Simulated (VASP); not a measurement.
# MgI2 (P-3m1) in VASP: notebook

Runs on MgI2. Level: r2SCAN. Tasks: single point, relaxation of cell and atoms.

Program: VASP 6.6.1. These are calculated values, not measurements. Logs are shortened: lines on timing, memory, paths and dates and some standing lists are left out, and cuts for length are marked.

**1. The cell of the first run**

It takes space group P-3m1 (No. 164, trigonal). Conventional cell: a = 4.187 Å, b = 4.187 Å, c = 7.174 Å, α = 90.00°, β = 90.00°, γ = 120.00°. Mg (site symmetry -3m) has 6 I at 2.94 Å within 3.9 Å. I (site symmetry 3m) has 3 Mg at 2.94 Å within 3.9 Å.

**2. Single point, r2SCAN**

Input file POSCAR:

```
MgI2
1.0
    4.1874948585      0.0000000288      0.0000000000
   -2.0937474542      3.6264769113      0.0000000000
    0.0000000000      0.0000000000      7.1736485716
Mg I
1 2
Direct
    0.0000000000      0.0000000000      0.0000000000
    0.3333333333      0.6666666667      0.2321579620
    0.6666666667      0.3333333333      0.7678420380
```

Input file INCAR.step1:

```
ALGO     = Normal         # electronic algorithm
EDIFF    = 1E-4           # SCF threshold, eV
ENCUT    = 520            # plane-wave cutoff, eV
GGA      = PE             # functional
ISMEAR   = -1             # smearing method
LASPH    = T              # aspherical terms in the spheres
LCHARG   = F              # write CHGCAR
LREAL    = F              # projectors in reciprocal space
LWAVE    = T              # write WAVECAR
NBANDS   = 15             # bands
NELM     = 60             # most SCF steps
PREC     = Accurate       # precision mode
SIGMA    = 0.01           # smearing width, eV
```

Input file INCAR.step2:

```
ALGO     = Normal         # electronic algorithm
EDIFF    = 1E-6           # SCF threshold, eV
ENCUT    = 520            # plane-wave cutoff, eV
ISIF     = 2              # what is computed and relaxed
ISMEAR   = -1             # smearing method
ISTART   = 1            
LASPH    = T              # aspherical terms in the spheres
LCHARG   = F              # write CHGCAR
LMIXTAU  = T            
LREAL    = F              # projectors in reciprocal space
LWAVE    = F              # write WAVECAR
METAGGA  = R2SCAN         # meta-GGA
NBANDS   = 15             # bands
NELM     = 60             # most SCF steps
PREC     = Accurate       # precision mode
SIGMA    = 0.01           # smearing width, eV
```

Input file KPOINTS:

```
k-points
0
Gamma
  7 7 4
```

Potentials or basis: VASP PAW PBE potentials, release 64 (Mg, I).

On the command line:

```bash
$ cat potpaw_PBE.64/Mg/POTCAR potpaw_PBE.64/I/POTCAR > POTCAR
$ cp INCAR.step1 INCAR
$ mpirun -np 1 vasp_std > vasp.out
$ cp INCAR.step2 INCAR
$ mpirun -np 1 vasp_std > vasp.out
```

OUTCAR:

```text
EDIFF = 1E-6
   ENCUT = 520
   ISIF = 2
   ISMEAR = -1
   ISTART = 1
   LASPH = T
   LREAL = F
   METAGGA = R2SCAN
   NELM = 60
   PREC = Accurate

 ion  position               nearest neighbor table
   1  0.000  0.000  0.000-   2 2.94   3 2.94   3 2.94   2 2.94   3 2.94   2 2.94
   2  0.333  0.667  0.232-   1 2.94   1 2.94   1 2.94
   3  0.667  0.333  0.768-   1 2.94   1 2.94   1 2.94

  LATTYP: Found a hexagonal cell.
 ALAT       =     4.1874948585
 C/A-ratio  =     1.7131122100

  Lattice vectors:

 A1 = (   4.1874948585,   0.0000000288,   0.0000000000)
 A2 = (  -2.0937474542,   3.6264769113,   0.0000000000)
 A3 = (   0.0000000000,   0.0000000000,   7.1736485716)

Analysis of symmetry for initial positions (statically):
=====================================================================
 Subroutine PRICEL returns:
 Original cell was already a primitive cell.

 Routine SETGRP: Setting up the symmetry group for a
 hexagonal supercell.

 Subroutine GETGRP returns: Found 12 space group operations
 (whereof 12 operations were pure point group operations)
 out of a pool of 24 trial point group operations.

The static configuration has the point symmetry D_3d.

Analysis of symmetry for dynamics (positions and initial velocities):
=====================================================================
 Subroutine PRICEL returns:
 Original cell was already a primitive cell.

 Routine SETGRP: Setting up the symmetry group for a
 hexagonal supercell.

 Subroutine GETGRP returns: Found 12 space group operations
 (whereof 12 operations were pure point group operations)
 out of a pool of 24 trial point group operations.

The dynamic configuration has the point symmetry D_3d.

 Subroutine INISYM returns: Found 12 space group operations
 (whereof 12 operations are pure point group operations),
 and found     1 'primitive' translations

----------------------------------------------------------------------------------------

                                     Primitive cell

  volume of cell :     108.9380

  direct lattice vectors                    reciprocal lattice vectors
     4.187494859  0.000000029  0.000000000     0.238806262  0.137874862  0.000000000
    -2.093747454  3.626476911  0.000000000    -0.000000002  0.275749721  0.000000000
     0.000000000  0.000000000  7.173648572     0.000000000  0.000000000  0.139399078

  length of vectors
     4.187494859  4.187494859  7.173648572     0.275749721  0.275749721  0.139399078

  position of ions in fractional coordinates (direct lattice)
     0.000000000  0.000000000  0.000000000
     0.333333333  0.666666667  0.232157962
     0.666666667  0.333333333  0.767842038

  ion indices of the primitive-cell ions
   primitive index   ion index
                 1           1
                 2           2
                 3           3

----------------------------------------------------------------------------------------

 KPOINTS: k-points

Automatic generation of k-mesh.
 Grid dimensions read from file:
 generate k-points for:    7    7    4

 Generating k-lattice:

  Cartesian coordinates                     Fractional coordinates (reciprocal lattice)
     0.034115180  0.019696409  0.000000000     0.142857143  0.000000000  0.000000000
    -0.000000000  0.039392817  0.000000000     0.000000000  0.142857143  0.000000000
     0.000000000  0.000000000  0.034849770     0.000000000  0.000000000  0.250000000

  Length of vectors
     0.039392817  0.039392817  0.034849770

  Shift w.r.t. Gamma in fractional coordinates (k-lattice)
     0.000000000  0.000000000  0.000000000

 Subroutine IBZKPT returns following result:
 ===========================================

 Found     28 irreducible k-points:

 Following reciprocal coordinates:
            Coordinates               Weight
  0.000000  0.000000  0.000000      1.000000
  0.142857  0.000000  0.000000      6.000000
  0.285714  0.000000  0.000000      6.000000
  0.428571  0.000000  0.000000      6.000000
  0.142857  0.142857  0.000000      6.000000
  0.285714  0.142857  0.000000     12.000000
[... 16 lines left out ...]
  0.285714  0.000000  0.500000      6.000000
  0.428571  0.000000  0.500000      6.000000
 [... further k-points ...]
   k-points           NKPTS =     28   k-points in BZ     NKDIM =     28   number of bands    NBANDS=     15
   number of dos      NEDOS =    301   number of ions     NIONS =      3
   total plane-waves  NPLWV =  55296
   dimension x,y,z NGX =    32 NGY =   32 NGZ =   54
   dimension x,y,z NGXF=    64 NGYF=   64 NGZF=  108
   ions per type =               1   2
   NGX,Y,Z   is equivalent  to a cutoff of  12.70, 12.70, 12.51 a.u.
   NGXF,Y,Z  is equivalent  to a cutoff of  25.41, 25.41, 25.03 a.u.
 SYSTEM =  unknown system
   PREC   = accura    normal or accurate (medium, high low for compatibility)
   ISTART =      1    job   : 0-new  1-cont  2-samecut
   ICHARG =      0    charge: 1-file 2-atom 10-const
   ISPIN  =      1    spin polarized calculation?
   LNONCOLLINEAR =      F non collinear calculations
   LSORBIT =      F    spin-orbit coupling
   LASPH  =      T    aspherical Exc in radial PAW
   ENCUT  =  520.0 eV  38.22 Ry    6.18 a.u.   7.79  7.79 13.34*2*pi/ulx,y,z
   NELM   =     60;   NELMIN=  2; NELMDL=  0     # of ELM steps
   EDIFF  = 0.1E-05   stopping-criterion for ELM
   LREAL  =      F    real-space projection
   EDIFFG = 0.1E-04   stopping-criterion for IOM
   NSW    =      0    number of steps for IOM
   IBRION =     -1    ionic relax: 0-MD 1-quasi-New 2-CG
   NFREE  =      0    steps in history (QN), initial steepest desc. (CG)
   ISIF   =      2    stress and relaxation
   ISYM   =      2    0-nonsym 1-usesym 2-fastsym
   POTIM  = 0.5000    time-step for ionic-motion
   TEBEG  =    0.0;   TEEND  =   0.0 temperature during run
   PSTRESS=    0.0 pullay stress
   NELECT =      16.0000    total number of electrons
   NUPDOWN=      -1.0000    fix difference up-down
   EMIN   =  10.00;   EMAX   =-10.00  energy-range for DOS
   EFERMI =   0.00;   METHOD = LEGACY
   ISMEAR =    -1;   SIGMA  =   0.01  broadening in eV -4-tet -1-fermi 0-gaus
   EFERMI_NEDOS =   21; number of points for ismear=-14 and -15
   IALGO  =     38    algorithm
   IMIX   =      4    mixing-type and parameters
     AMIX     =   0.40;   BMIX     =  1.00
     AMIX_MAG =   1.60;   BMIX_MAG =  1.00
  volume/ion in A,a.u.               =      36.31       245.05
  Fermi-wavevector in a.u.,A,eV,Ry     =   0.863751  1.632252 10.150833  0.746065
  Thomas-Fermi vector in A             =   1.981746
   LORBIT       =      0    0 simple, 1 ext, 2 COOP (PROOUT), +10 PAW based schemes
   METAGGA = R2SCAN    functional components
   LHFCALC =     F    Hartree Fock is set to
   AEXX    =    0.0000 exact exchange contribution
   IVDW    =     0    specifies the selected vdW correction
   LEPSILON=     F    determine dielectric tensor
   LRPA    =     F    only Hartree local field effects (RPA)
 non-spin polarized calculation
  energy-cutoff  :      520.00
  volume of cell :      108.94
 maximum number of plane-waves:      2961
 NGX is ok and might be reduce to    32
   NGX = 15   NGY = 15   NGZ = 27

 number of electron      16.0000000 magnetization

 Free energy of the ion-electron system (eV)
  ---------------------------------------------------
  ext. energy  EPLUGINS =         0.00000000
  ---------------------------------------------------
  free energy    TOTEN  =       -56.93744209 eV

  energy without entropy =      -56.93744209  energy(sigma->0) =      -56.93744209

 E-fermi :   1.6326     XC(G=0):  -8.2602

 val. band max:        1.3799443547   @ k =   0.0000   0.0000   0.0000
 cond. band min:       5.6313684911   @ k =   0.0000   0.4286   0.2500
 fundamental gap:      4.2514241364
 Fermi energy:         1.6326145586

 k-point     1 :       0.0000    0.0000    0.0000
  band No.  band energies     occupation
      1     -10.8423      2.00000
      2     -10.1790      2.00000
      3      -1.8545      2.00000
      4       1.0280      2.00000
      5       1.0280      2.00000
      6       1.3396      2.00000
      7       1.3799      2.00000
      8       1.3799      2.00000
      9       5.8918      0.00000
     10       6.9192      0.00000
     11       8.7170      0.00000
     12       8.7170      0.00000
     13       9.3893      0.00000
     14      10.1961      0.00000
     15      10.1961      0.00000

 k-point     2 :       0.1429    0.0000    0.0000
  band No.  band energies     occupation
      1     -10.7381      2.00000
      2     -10.1230      2.00000
      3      -1.7227      2.00000
      4       0.2834      2.00000
      5       0.7591      2.00000
      6       0.7967      2.00000
      7       1.3085      2.00000
      8       1.3382      2.00000
      9       6.5641      0.00000
     10       7.4881      0.00000
     11       8.1676      0.00000
     12       9.0420      0.00000
     13       9.4261      0.00000
     14      10.1282      0.00000
     15      10.5379      0.00000

 k-point     3 :       0.2857    0.0000    0.0000
  band No.  band energies     occupation
      1     -10.4725      2.00000
      2     -10.0044      2.00000
      3      -1.5162      2.00000
      4      -0.8668      2.00000
      5      -0.1796      2.00000
      6       0.4106      2.00000
      7       1.1135      2.00000
      8       1.1646      2.00000
      9       6.3502      0.00000
     10       7.5969      0.00000
     11       8.2977      0.00000
     12       9.2915      0.00000
     13       9.4092      0.00000
     14      10.4182      0.00000
     15      10.7318      0.00000
[... 343 lines left out ...]
 k-point    23 :       0.2857    0.0000    0.5000
  band No.  band energies     occupation
      1     -10.4032      2.00000
      2     -10.0867      2.00000
      3      -1.4529      2.00000
      4      -0.9137      2.00000
      5       0.2327      2.00000
      6       0.5024      2.00000
      7       0.6602      2.00000
      8       1.0416      2.00000
      9       6.2475      0.00000
     10       7.5945      0.00000
     11       8.3962      0.00000
     12       9.0729      0.00000
     13       9.5923      0.00000
     14      10.6699      0.00000
     15      11.1094      0.00000

 k-point    24 :       0.4286    0.0000    0.5000
  band No.  band energies     occupation
      1     -10.1543      2.00000
      2      -9.9875      2.00000
      3      -2.0215      2.00000
      4      -1.5143      2.00000
      5       0.2605      2.00000
      6       0.2619      2.00000
      7       0.7065      2.00000
      8       0.8691      2.00000
      9       5.6823      0.00000
     10       7.3090      0.00000
     11       7.8681      0.00000
     12       8.2785      0.00000
     13       9.7287      0.00000
     14      11.8681      0.00000
     15      12.0802      0.00000

 [... further k-points ...]
[... 5 lines left out ...]
  --------------------------------------------------------------------------------------
  -------------------------------------------------------------------------------------
  Total       -0.0840837     -0.0840837     -0.0652067      0.0000000      0.0000000      0.0000000
  in kB       -1.2366394     -1.2366394     -0.9590112      0.0000000      0.0000000      0.0000000
  external PRESSURE =      -1.1440967 kB  Pullay stress =       0.0000000 kB

 VOLUME and BASIS-vectors are now :
 -----------------------------------------------------------------------------
  energy-cutoff  :      520.00
  volume of cell :      108.94
      direct lattice vectors                 reciprocal lattice vectors
     4.187494859  0.000000029  0.000000000     0.238806262  0.137874862  0.000000000
    -2.093747454  3.626476911  0.000000000    -0.000000002  0.275749721  0.000000000
     0.000000000  0.000000000  7.173648572     0.000000000  0.000000000  0.139399078

 POSITION                                       TOTAL-FORCE (eV/Angst)
 -----------------------------------------------------------------------------------
      0.00000      0.00000      0.00000        -0.000000     -0.000000      0.000000
     -0.00000      2.41765      1.66542         0.000000     -0.000000     -0.017434
      2.09375      1.20883      5.50823        -0.000000      0.000000      0.017434
 -----------------------------------------------------------------------------------
    total drift:                               -0.000000      0.000000     -0.000000

  FREE ENERGIE OF THE ION-ELECTRON SYSTEM (eV)
  ---------------------------------------------------
  free  energy   TOTEN  =       -56.9374420934 eV

  energy  without entropy=      -56.9374420934  energy(sigma->0) =      -56.93744209
```

Wall time 95 s (1 thread of Intel Xeon 6975P-C (Granite Rapids), shared host); peak memory 0.26 GiB.

Results:

| Quantity | Value |
| --- | --- |
| Free energy | -56.9374 eV |
| Pressure | -0.1 GPa |
| Largest force | 0.017 eV/Å |
| Band gap on the k mesh | 4.25 eV (least direct gap 4.51 eV) |

Forces on the atoms (eV/Å):
```
Mg   0.000  0.000  0.000
I    0.000  0.000 -0.017
I    0.000  0.000  0.017
```

Caveat: the PAW data sets were made with another functional, which shifts forces and pressure a little; spin-orbit coupling is left out, which moves the levels of the heavy elements; an odd mesh through Γ misses points on the zone boundary, where band edges can lie.

**3. Relaxation of cell and atoms, r2SCAN**

This run uses another cell than the first one, of 36.11 Å³/atom.

Input file POSCAR:

```
MgI2
1.0
    4.1956845000      0.0000000000      0.0000000000
   -2.0978423000      3.6335694000      0.0000000000
    0.0000000000      0.0000000000      7.1057269000
Mg I
1 2
Direct
    0.0000000000      0.0000000000      0.0000000000
    0.3333333300      0.6666666700      0.2340768500
    0.6666666700      0.3333333300      0.7659231500
```

Input file INCAR.step1:

```
PREC     = Accurate       # precision mode
ENCUT    = 600            # plane-wave cutoff, eV
ISMEAR   = -1             # smearing method
SIGMA    = 0.01           # smearing width, eV
LREAL    = F              # projectors in reciprocal space
LASPH    = T              # aspherical terms in the spheres
NELM     = 100            # most SCF steps
GGA      = PE             # functional
ALGO     = Normal         # electronic algorithm
EDIFF    = 1E-4           # SCF threshold, eV
LWAVE    = T              # write WAVECAR
LCHARG   = F              # write CHGCAR
```

Input file INCAR.step2:

```
PREC     = Accurate       # precision mode
ENCUT    = 600            # plane-wave cutoff, eV
EDIFF    = 1E-7           # SCF threshold, eV
ISMEAR   = -1             # smearing method
SIGMA    = 0.01           # smearing width, eV
LREAL    = F              # projectors in reciprocal space
LASPH    = T              # aspherical terms in the spheres
NELM     = 100            # most SCF steps
ALGO     = Normal         # electronic algorithm
ISIF     = 3              # what is computed and relaxed
LWAVE    = F              # write WAVECAR
LCHARG   = F              # write CHGCAR
METAGGA  = R2SCAN         # meta-GGA
LMIXTAU  = T            
IBRION   = 2              # ionic algorithm
NSW      = 80             # ionic steps
EDIFFG   = -0.01          # ionic threshold
ISTART   = 1
```

Input file KPOINTS:

```
Automatic mesh
0
Gamma
  7 7 4
```

Potentials or basis: VASP PAW PBE potentials, release 64 (Mg, I).

On the command line:

```bash
$ cat potpaw_PBE.64/Mg/POTCAR potpaw_PBE.64/I/POTCAR > POTCAR
$ cp INCAR.step1 INCAR
$ mpirun -np 1 vasp_std > vasp.out
$ cp INCAR.step2 INCAR
$ mpirun -np 1 vasp_std > vasp.out
```

It took 8.1 min on 1 thread of Intel Xeon 6975P-C (Granite Rapids), shared host; peak memory 0.32 GiB.

The run converged. Its results:

* Free energy: -56.9395 eV
* Relaxed volume: 36.00 Å³/atom
* Relaxed cell: a = 4.180 Å, b = 4.180 Å, c = 7.136 Å, α = 90.00°, β = 90.00°, γ = 120.00°
* Space group after relaxing (to 0.1 Å): P-3m1 (No. 164)
* Energy gained by relaxing: 0.2 meV/atom
* Ionic steps: 8
* Pressure after relaxing: 0.0 GPa
* Largest force after relaxing: 0.009 eV/Å
* Band gap on the k mesh: 4.25 eV (least direct gap 4.53 eV)

Forces on the atoms (eV/Å):
```
Mg   0.000  0.000  0.000
I    0.000  0.000 -0.009
I    0.000  0.000  0.009
```

Step by step:
```csv
step,energy change (eV),largest force (eV/Å),pressure (GPa),volume (Å³)
1,0.0000,0.0294,-0.17,108.33
2,-0.0005,0.0012,0.02,107.72
3,-0.0005,0.0025,0.03,107.69
4,-0.0006,0.0039,0.02,107.72
5,-0.0006,0.0182,0.00,107.80
6,-0.0006,0.0140,0.01,107.78
7,-0.0006,0.0128,0.01,107.83
8,-0.0007,0.0090,0.01,107.99
```

Final structure:
```
CELL_PARAMETERS angstrom
4.18024 0.00000 0.00000
-2.09012 3.62020 0.00000
0.00000 0.00000 7.13586
ATOMIC_POSITIONS crystal
Mg 0.00000 0.00000 0.00000
I 0.33333 0.66667 0.23335
I 0.66667 0.33333 0.76665
```

Levels at points of the mesh, in eV from the valence-band top:
| k point | band 6 | band 7 | band 8 | band 9 | band 10 | band 11 |
| --- | --- | --- | --- | --- | --- | --- |
| (0.00, 0.00, 0.00) | -0.03 | 0.00 | 0.00 | 4.53 | 5.54 | 7.34 |
| (0.00, 0.00, 0.50) | -0.30 | -0.06 | -0.06 | 5.38 | 5.61 | 7.21 |

Caveat: the PAW data sets were made with another functional, which shifts forces and pressure a little; spin-orbit coupling is left out, which moves the levels of the heavy elements; an odd mesh through Γ misses points on the zone boundary, where band edges can lie.
